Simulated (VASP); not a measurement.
# Band-edge properties of MgO (P-6m2)

Wanted: where the band edges of MgO lie, how heavy the carriers are and how strain moves the gap. The start is a computed cell from the Materials Project.

Main program and level: VASP 6.6.1; PBEsol; plane waves and PAW (Mg, O), in the first sound run; inputs show where later runs differ.

**1. The structure**

It takes space group P-6m2 (No. 187, hexagonal). Conventional cell: a = 2.938 Å, b = 2.938 Å, c = 2.680 Å, α = 90.00°, β = 90.00°, γ = 120.00°. Mg has 6 O at 2.16 Å nearest. Nearest to O lie 6 Mg at 2.16 Å. Farther neighbours and most contacts between anions are not listed.

**2. Relaxation of the atoms**

The cell is kept as given; the atoms are relaxed first, so that no residual force shifts the band edges.

File INCAR:

```
SYSTEM = MgO
PREC = Accurate
ENCUT = 520
EDIFF = 1E-06
NELM = 100
ISMEAR = 0
SIGMA = 0.02
LREAL = .FALSE.
ALGO = Normal
GGA = PS
NBANDS = 10
LORBIT = 11
LWAVE = .FALSE.
LCHARG = .FALSE.
KPAR = 4
IBRION = 2
NSW = 40
ISIF = 2
EDIFFG = -0.005
```

File POSCAR:

```
MgO
1.0
    2.9380209520      0.0000000000      0.0000000000
   -1.4690104760      2.5444007810      0.0000000000
    0.0000000000      0.0000000000      2.6796800000
Mg O
1 1
Direct
    0.0000000000      0.0000000000      0.0000000000
    0.3333333330      0.6666666670      0.5000000000
```

File KPOINTS:

```
Automatic mesh
0
Gamma
10 10 10
0 0 0
```

PAW data sets: Mg and O (PBE family, release 64).

Started as:

```console
mpirun -np 4 vasp_std
```

What it wrote:

```text
[banner, memory and clock lines left out]
running    4 mpi-ranks, on    1 nodes
 distrk:  each k-point on    1 cores,    4 groups
 distr:  one band on    1 cores,    1 groups

 POSCAR found type information on POSCAR MgO
 POSCAR found :  2 types and       2 ions
|                                                                             |
|               ----> ADVICE to this user running VASP <----                  |
|                                                                             |
|     You enforced a specific xc type in the INCAR file but a different       |
|     [... a line on the potential file left out ...]
|     I HOPE YOU KNOW WHAT YOU ARE DOING!                                     |
|                                                                             |

 LDA part: xc-table for (Slater+PW92), standard interpolation
 POSCAR, INCAR and KPOINTS ok, starting setup
 FFT: planning ... GRIDC
 FFT: planning ... GRID_SOFT
 FFT: planning ... GRID
 WAVECAR not read
 entering main loop
       N       E                     dE             d eps       ncg     rms          rms(c)
DAV:   1     0.146542740004E+02    0.14654E+02   -0.45520E+03  1888   0.703E+02
DAV:   2    -0.127764557348E+02   -0.27431E+02   -0.26540E+02  1916   0.138E+02
DAV:   3    -0.133808038941E+02   -0.60435E+00   -0.60397E+00  2004   0.194E+01
DAV:   4    -0.133822728056E+02   -0.14689E-02   -0.14689E-02  1874   0.110E+00
DAV:   5    -0.133822777126E+02   -0.49070E-05   -0.49070E-05  1960   0.624E-02    0.682E+00
DAV:   6    -0.118831212822E+02    0.14992E+01   -0.89390E+00  1724   0.171E+01    0.237E+00
DAV:   7    -0.118413654210E+02    0.41756E-01   -0.86074E-02  1800   0.259E+00    0.135E+00
DAV:   8    -0.118170256948E+02    0.24340E-01   -0.37199E-02  1718   0.219E+00    0.250E-01
DAV:   9    -0.118167786121E+02    0.24708E-03   -0.21910E-04  2022   0.117E-01    0.195E-01
DAV:  10    -0.118165871201E+02    0.19149E-03   -0.89783E-04  1786   0.246E-01    0.132E-02
DAV:  11    -0.118165872395E+02   -0.11936E-06   -0.11772E-05  1846   0.240E-02    0.580E-03
DAV:  12    -0.118165882073E+02   -0.96785E-06   -0.51251E-07   992   0.651E-03
   1 F= -.11816588E+02 E0= -.11816588E+02  d E =-.118166E+02
 curvature:   0.00 expect dE= 0.000E+00 dE for cont linesearch  0.000E+00
 trial: gam= 0.00000 g(F)=  0.518E-46 g(S)=  0.000E+00 ort = 0.000E+00 (trialstep = 0.100E+01)
 search vector abs. value=  0.100E-09
 reached required accuracy - stopping structural energy minimisation
```

Elapsed: 2.2 s, on 4 MPI ranks of Intel Xeon 6975P-C (Granite Rapids), shared host; peak memory 0.57 GiB; 6.3 s of CPU time.

Lines that name or quote the potential files are left out of all logs, and their timing lines are given in words.

From OUTCAR (step 2):

```text
ion  position               nearest neighbor table
   1  0.000  0.000  0.000-   2 2.16   2 2.16   2 2.16   2 2.16   2 2.16   2 2.16
   2  0.333  0.667  0.500-   1 2.16   1 2.16   1 2.16   1 2.16   1 2.16   1 2.16

  LATTYP: Found a hexagonal cell.
 ALAT       =     2.9380209520
 C/A-ratio  =     0.9120697380

 Subroutine GETGRP returns: Found 12 space group operations
 (whereof 12 operations were pure point group operations)

The static configuration has the point symmetry D_3h.

 Found     84 irreducible k-points:

   k-points           NKPTS =     84   k-points in BZ     NKDIM =     84   number of bands    NBANDS=     10

   dimension x,y,z NGX =    24 NGY =   24 NGZ =   20
   dimension x,y,z NGXF=    48 NGYF=   48 NGZF=   40

   ENCUT  =  520.0 eV  38.22 Ry    6.18 a.u.   5.46  5.46  4.98*2*pi/ulx,y,z

   NELECT =       8.0000    total number of electrons

 k-points in reciprocal lattice and weights: Automatic mesh
   0.00000000  0.00000000  0.00000000       0.001
   0.10000000  0.00000000  0.00000000       0.006
   0.20000000  0.00000000  0.00000000       0.006
   0.30000000  0.00000000  0.00000000       0.006
   0.40000000  0.00000000  0.00000000       0.006
   0.50000000  0.00000000  0.00000000       0.003
   0.10000000  0.10000000  0.00000000       0.006
   0.20000000  0.10000000  0.00000000       0.012
   0.30000000  0.10000000  0.00000000       0.012
[...]
0.40000000  0.20000000  0.50000000       0.006
   0.30000000  0.30000000  0.50000000       0.006

 average (electrostatic) potential at core
       1 -35.6008       2 -69.8175

 E-fermi :   3.2811

 k-point     1 :       0.0000    0.0000    0.0000
  band No.  band energies     occupation
      1     -14.1885      2.00000
      2       2.5763      2.00000
      3       2.5763      2.00000
      4       2.7783      2.00000
      5       6.1046      0.00000
      6      14.8767      0.00000
      7      18.6326      0.00000
      8      18.6326      0.00000
      9      22.8344      0.00000
    ...

 k-point     2 :       0.1000    0.0000    0.0000
  band No.  band energies     occupation
      1     -14.0997      2.00000
      2       1.9006      2.00000
      3       2.5008      2.00000
      4       2.8105      2.00000
      5       6.7429      0.00000
      6      14.8956      0.00000
      7      17.6468      0.00000
      8      18.8916      0.00000
      9      23.7709      0.00000
    ...

 k-point     3 :       0.2000    0.0000    0.0000
  band No.  band energies     occupation
      1     -13.8567      2.00000
      2       0.6279      2.00000
      3       2.3106      2.00000
      4       2.8966      2.00000
      5       7.9113      0.00000
      6      14.4675      0.00000
      7      16.8722      0.00000
      8      19.5397      0.00000
      9      23.2963      0.00000
    ...

  Total       -0.5324444     -0.5324444     -0.5661853      0.0000000      0.0000000      0.0000000
  in kB      -42.5854748    -42.5854748    -45.2841095      0.0000000      0.0000000      0.0000000
  external PRESSURE =     -43.4850197 kB  Pullay stress =       0.0000000 kB

  energy-cutoff  :      520.00
  volume of cell :       20.03
      direct lattice vectors                 reciprocal lattice vectors
     2.938020952  0.000000000  0.000000000     0.340365170  0.196509922  0.000000000
    -1.469010476  2.544400781  0.000000000     0.000000000  0.393019845  0.000000000
     0.000000000  0.000000000  2.679680000     0.000000000  0.000000000  0.373178887

 POSITION                                       TOTAL-FORCE (eV/Angst)
 -----------------------------------------------------------------------------------
      0.00000      0.00000      0.00000        -0.000000      0.000000      0.000000
     -0.00000      1.69627      1.33984         0.000000     -0.000000      0.000000
 -----------------------------------------------------------------------------------
    total drift:                                0.000002     -0.000001     -0.000000

  FREE ENERGIE OF THE ION-ELECTRON SYSTEM (eV)
  ---------------------------------------------------
  free  energy   TOTEN  =       -11.8165882073 eV

  energy  without entropy=      -11.8165882073  energy(sigma->0) =      -11.81658821

 reached required accuracy - stopping structural energy minimisation

 total charge
# of ion       s       p       d       tot
------------------------------------------
    1        0.149   0.165   0.067   0.380
    2        1.543   3.494   0.000   5.037
--------------------------------------------------
tot          1.691   3.659   0.067   5.417

[... 3 further parts left out ...]
```

The gap is read on the k-mesh alone, so it is an upper bound where the band edges lie off the mesh. The PAW data sets were made with PBE, which is usual practice but a small mismatch for other functionals. The run keeps the 12 symmetry operations of its start, so it cannot find a distortion of lower symmetry.

The forces vanish from the start, and no atom moves.

Numbers from this step:

```
SCF cycles                     : 12
electrons                      : 8
bands                          : 10
irreducible k-points           : 84
symmetry operations            : 12
free energy (TOTEN)            : -11.82 eV
Fermi energy                   : 3.281 eV
pressure                       : -4.349 GPa
metallic                       : no
valence top at k               : 0.3, 0.3, 0
conduction bottom at k         : 0, 0, 0
least direct gap at k          : 0, 0, 0
gap on the k-mesh              : 2.927 eV
least direct gap on the k-mesh : 3.326 eV
```

**3. Bands on a dense mesh**

A dense even mesh and a path are solved together, since either alone can miss a band edge.

Changes to INCAR since step 2:

```diff
@@ -10,3 +10,3 @@
 GGA = PS
-NBANDS = 10
+NBANDS = 16
 LORBIT = 11
@@ -15,5 +15,2 @@
 KPAR = 4
-IBRION = 2
-NSW = 40
 ISIF = 2
-EDIFFG = -0.005
```

POSCAR is that of step 2.

File KPOINTS:

```
Automatic mesh
0
Gamma
16 16 14
0 0 0
```

File KPOINTS_OPT:

```
Line mode
24
Line-mode
Reciprocal
  0.00000000   0.00000000   0.00000000 GAMMA
  0.50000000   0.00000000   0.00000000 M

  0.50000000   0.00000000   0.00000000 M
  0.33333333   0.33333333   0.00000000 K

  0.33333333   0.33333333   0.00000000 K
  0.00000000   0.00000000   0.00000000 GAMMA

  0.00000000   0.00000000   0.00000000 GAMMA
  0.00000000   0.00000000   0.50000000 A

  0.00000000   0.00000000   0.50000000 A
  0.50000000   0.00000000   0.50000000 L

  0.50000000   0.00000000   0.50000000 L
  0.33333333   0.33333333   0.50000000 H

  0.33333333   0.33333333   0.50000000 H
  0.00000000   0.00000000   0.50000000 A

  0.50000000   0.00000000   0.50000000 L
  0.50000000   0.00000000   0.00000000 M

  0.33333333   0.33333333   0.00000000 K
  0.33333333   0.33333333   0.50000000 H
```

Started as:

```console
mpirun -np 4 vasp_std
```

What it wrote:

```text
[banner, memory and clock lines left out]
running    4 mpi-ranks, on    1 nodes
 distrk:  each k-point on    1 cores,    4 groups
 distr:  one band on    1 cores,    1 groups

 POSCAR found type information on POSCAR MgO
 POSCAR found :  2 types and       2 ions
 [... a notice as in an earlier step ...]

 LDA part: xc-table for (Slater+PW92), standard interpolation
 POSCAR, INCAR and KPOINTS ok, starting setup
 FFT: planning ... GRIDC
 FFT: planning ... GRID_SOFT
 FFT: planning ... GRID
 WAVECAR not read
 entering main loop
       N       E                     dE             d eps       ncg     rms          rms(c)
DAV:   1     0.161706003245E+02    0.16171E+02   -0.41632E+03  8480   0.439E+02
DAV:   2    -0.127952204777E+02   -0.28966E+02   -0.28225E+02 10360   0.114E+02
DAV:   3    -0.133808981065E+02   -0.58568E+00   -0.58545E+00  9384   0.131E+01
DAV:   4    -0.133822839953E+02   -0.13859E-02   -0.13859E-02 10272   0.711E-01
DAV:   5    -0.133822883103E+02   -0.43150E-05   -0.43150E-05  9440   0.375E-02    0.682E+00
DAV:   6    -0.118816813495E+02    0.15006E+01   -0.76840E+00  8864   0.107E+01    0.232E+00
DAV:   7    -0.118420740889E+02    0.39607E-01   -0.77680E-02  9608   0.168E+00    0.138E+00
DAV:   8    -0.118176538801E+02    0.24420E-01   -0.43007E-02  9192   0.151E+00    0.343E-01
DAV:   9    -0.118168278647E+02    0.82602E-03   -0.95767E-04  9648   0.161E-01    0.195E-01
DAV:  10    -0.118166123810E+02    0.21548E-03   -0.61738E-04  9416   0.151E-01    0.131E-02
DAV:  11    -0.118166130818E+02   -0.70078E-06   -0.18048E-05  9672   0.189E-02    0.333E-03
DAV:  12    -0.118166140444E+02   -0.96261E-06   -0.40433E-07  6536   0.384E-03
   1 F= -.11816614E+02 E0= -.11816614E+02  d E =-.400596E-27
 Start KPOINTS_OPT (optional k-point list driver)
k-point batch [1-216\216]
       N       E                     dE             ncg
DAV:   1     0.213325557001E+04   -0.64411E+05     7576
DAV:   2    -0.385450228382E+04   -0.59878E+04     9296
DAV:   3    -0.398790943769E+04   -0.13341E+03     8360
DAV:   4    -0.398822370543E+04   -0.31427E+00     9232
DAV:   5    -0.398822471347E+04   -0.10080E-02     8272
DAV:   6    -0.398822471745E+04   -0.39786E-05     8680
DAV:   7    -0.398822471752E+04   -0.67729E-07     6488
```

The job ended after 9.2 s (4 MPI ranks; peak memory 0.92 GiB).

OUTCAR, selected parts (step 3):

```text
The static configuration has the point symmetry D_3h.

 Found    240 irreducible k-points:

   k-points           NKPTS =    240   k-points in BZ     NKDIM =    240   number of bands    NBANDS=     16

   NELECT =       8.0000    total number of electrons

 E-fermi :   3.3262

 k-point     1 :       0.0000    0.0000    0.0000
  band No.  band energies     occupation
      1     -14.1885      2.00000
      2       2.5764      2.00000
      3       2.5764      2.00000
      4       2.7783      2.00000
      5       6.1046      0.00000
      6      14.8767      0.00000
      7      18.6326      0.00000
      8      18.6326      0.00000
      9      22.8344      0.00000
    ...

 k-point     2 :       0.0625    0.0000    0.0000
  band No.  band energies     occupation
      1     -14.1534      2.00000
      2       2.2830      2.00000
      3       2.5461      2.00000
      4       2.7911      2.00000
      5       6.3832      0.00000
      6      14.8957      0.00000
      7      18.1477      0.00000
      8      18.7364      0.00000
      9      23.4511      0.00000
    ...

  Total       -0.5336853     -0.5336853     -0.5675439      0.0000000      0.0000000      0.0000000
  in kB      -42.6847270    -42.6847270    -45.3927688      0.0000000      0.0000000      0.0000000
  external PRESSURE =     -43.5874076 kB  Pullay stress =       0.0000000 kB

 POSITION                                       TOTAL-FORCE (eV/Angst)
 -----------------------------------------------------------------------------------
      0.00000      0.00000      0.00000         0.000000      0.000000      0.000000
     -0.00000      1.69627      1.33984        -0.000000     -0.000000      0.000000
 -----------------------------------------------------------------------------------
    total drift:                                0.000002     -0.000001     -0.000000

  FREE ENERGIE OF THE ION-ELECTRON SYSTEM (eV)
  ---------------------------------------------------
  free  energy   TOTEN  =       -11.8166140444 eV

  energy  without entropy=      -11.8166140444  energy(sigma->0) =      -11.81661404

[... 7 parts as in an earlier step ...]

[... 6 further parts left out ...]
```

Numbers from this step:

```
bands                             : 16
irreducible k-points              : 240
Fermi energy                      : 3.326 eV
pressure                          : -4.359 GPa
least gap on mesh and path        : 2.920 eV
least direct gap on mesh and path : 3.326 eV
valence top at k                  : 0.3333, 0.3333, 0
```

The electronic bands at the labelled points (eV, zero at the valence-band top; v1 is the highest filled band, c1 the lowest empty one):

```
          point     v3     v2     v1    c1     c2
              Γ  -0.61  -0.61  -0.41  2.92  11.69
0.52 of the way  -3.32  -1.01  -0.22  5.40  10.78
              M  -4.94  -1.33  -0.05  6.46  10.47
0.52 of the way  -4.59  -2.35  -0.02  7.51  10.56
              K  -3.73  -3.73   0.00  8.34  11.21
0.52 of the way  -3.34  -1.34  -0.20  5.74  10.73
              Γ  -0.61  -0.61  -0.41  2.92  11.69
0.48 of the way  -3.22  -0.38  -0.38  5.09  11.58
              A  -5.41  -0.09  -0.09  8.15   8.93
0.48 of the way  -4.72  -1.82  -0.46  7.43  10.21
              L  -3.75  -3.39  -0.83  5.69  11.27
0.48 of the way  -3.67  -3.18  -1.43  5.92  11.83
              H  -3.55  -2.53  -2.50  6.20  10.44
0.52 of the way  -4.53  -2.05  -0.74  7.14  10.83
              A  -5.41  -0.09  -0.09  8.15   8.93
      jump to L  -3.75  -3.39  -0.83  5.69  11.27
0.48 of the way  -4.21  -2.23  -1.07  6.82   9.93
              M  -4.94  -1.33  -0.05  6.46  10.47
      jump to K  -3.73  -3.73   0.00  8.34  11.21
0.48 of the way  -3.22  -3.21  -1.84  7.55  11.24
              H  -3.55  -2.53  -2.50  6.20  10.44
```

Of the projections kept (Mg, O), the largest for each band there; the rest of the weight can lie on other orbitals:

```
point      v3      v2      v1       c1       c2
    Γ  O 0.97  O 0.97  O 0.96  Mg 0.51  Mg 0.99
    M  O 0.79  O 0.95  O 0.98  Mg 0.64   O 0.61
    K  O 0.80  O 0.88  O 0.98   O 0.74   O 0.55
    Γ  O 0.97  O 0.97  O 0.96  Mg 0.51  Mg 0.99
    A  O 0.76  O 0.99  O 0.99  Mg 0.54   O 0.70
    L  O 0.88  O 0.89  O 0.97  Mg 0.97  Mg 0.78
```

The electronic bands as a text plot (rows in eV, shown from -5.4 to 8.6 only):

```
    8.3 |          ++             ++              ++       +
    7.8 |         +  +           +  +            +          ++
    7.2 |        +    +         +    +          +             +
    6.6 |     +++                     +        +      +++++    +
    6.0 |    +         +       +       + ++++++      +          +
    5.4 |   +                           +           +
    4.8 |  +            +     +
    4.3 |                +   +
    3.7 | +                 +
    3.1 |+                ++
    2.5 |
    1.9 |
    1.3 |
    0.7 |
    0.2 |     *********          **                *      *
   -0.4 |*****         ********** *****          ***     * *
   -1.0 |* ****         *** *      *   ***     **   ******  *
   -1.6 | *    **      * *          *     *   *  *        *  *
   -2.2 |        *   **      *       *     * *  *      *
   -2.8 |  *      *     *             *    *****      *       ***
   -3.4 |   *      **  *      *        *******      **      ** **
   -3.9 |    *     ****               *****   **    * *    *
   -4.5 |     *  **            *     *          *      **
   -5.1 |      **               *****            ***     **
         Γ     M   K       Γ     A      L   H      A|L   M|K    H
```

At this level the gap is 2.92 eV. At -4.4 GPa the cell is away from the equilibrium volume of this level: left free, it would shrink.

(Continued in part 2 of 7.)

[Lines on the potential files, build, host, timing and source positions are cut from VASP's logs without a mark.]

[Logs are printed without paths, hosts, clocks, repeated set-up lines and the standing remarks that a program may print on its own settings, such as how far it seeks lower states.]

[Hosts, paths, dates, database ids (printed as entryN), source tags and the programs' standing remarks are cut or masked in the printed files.]

[In band tables of VASP the shares of atoms and orbitals are scaled to a sum of 1 inside the atoms' spheres.]

[Gaps and slopes under strain along one axis are those of the sampled path and mesh points; where strain splits equal valleys, another of them can be the edge.]
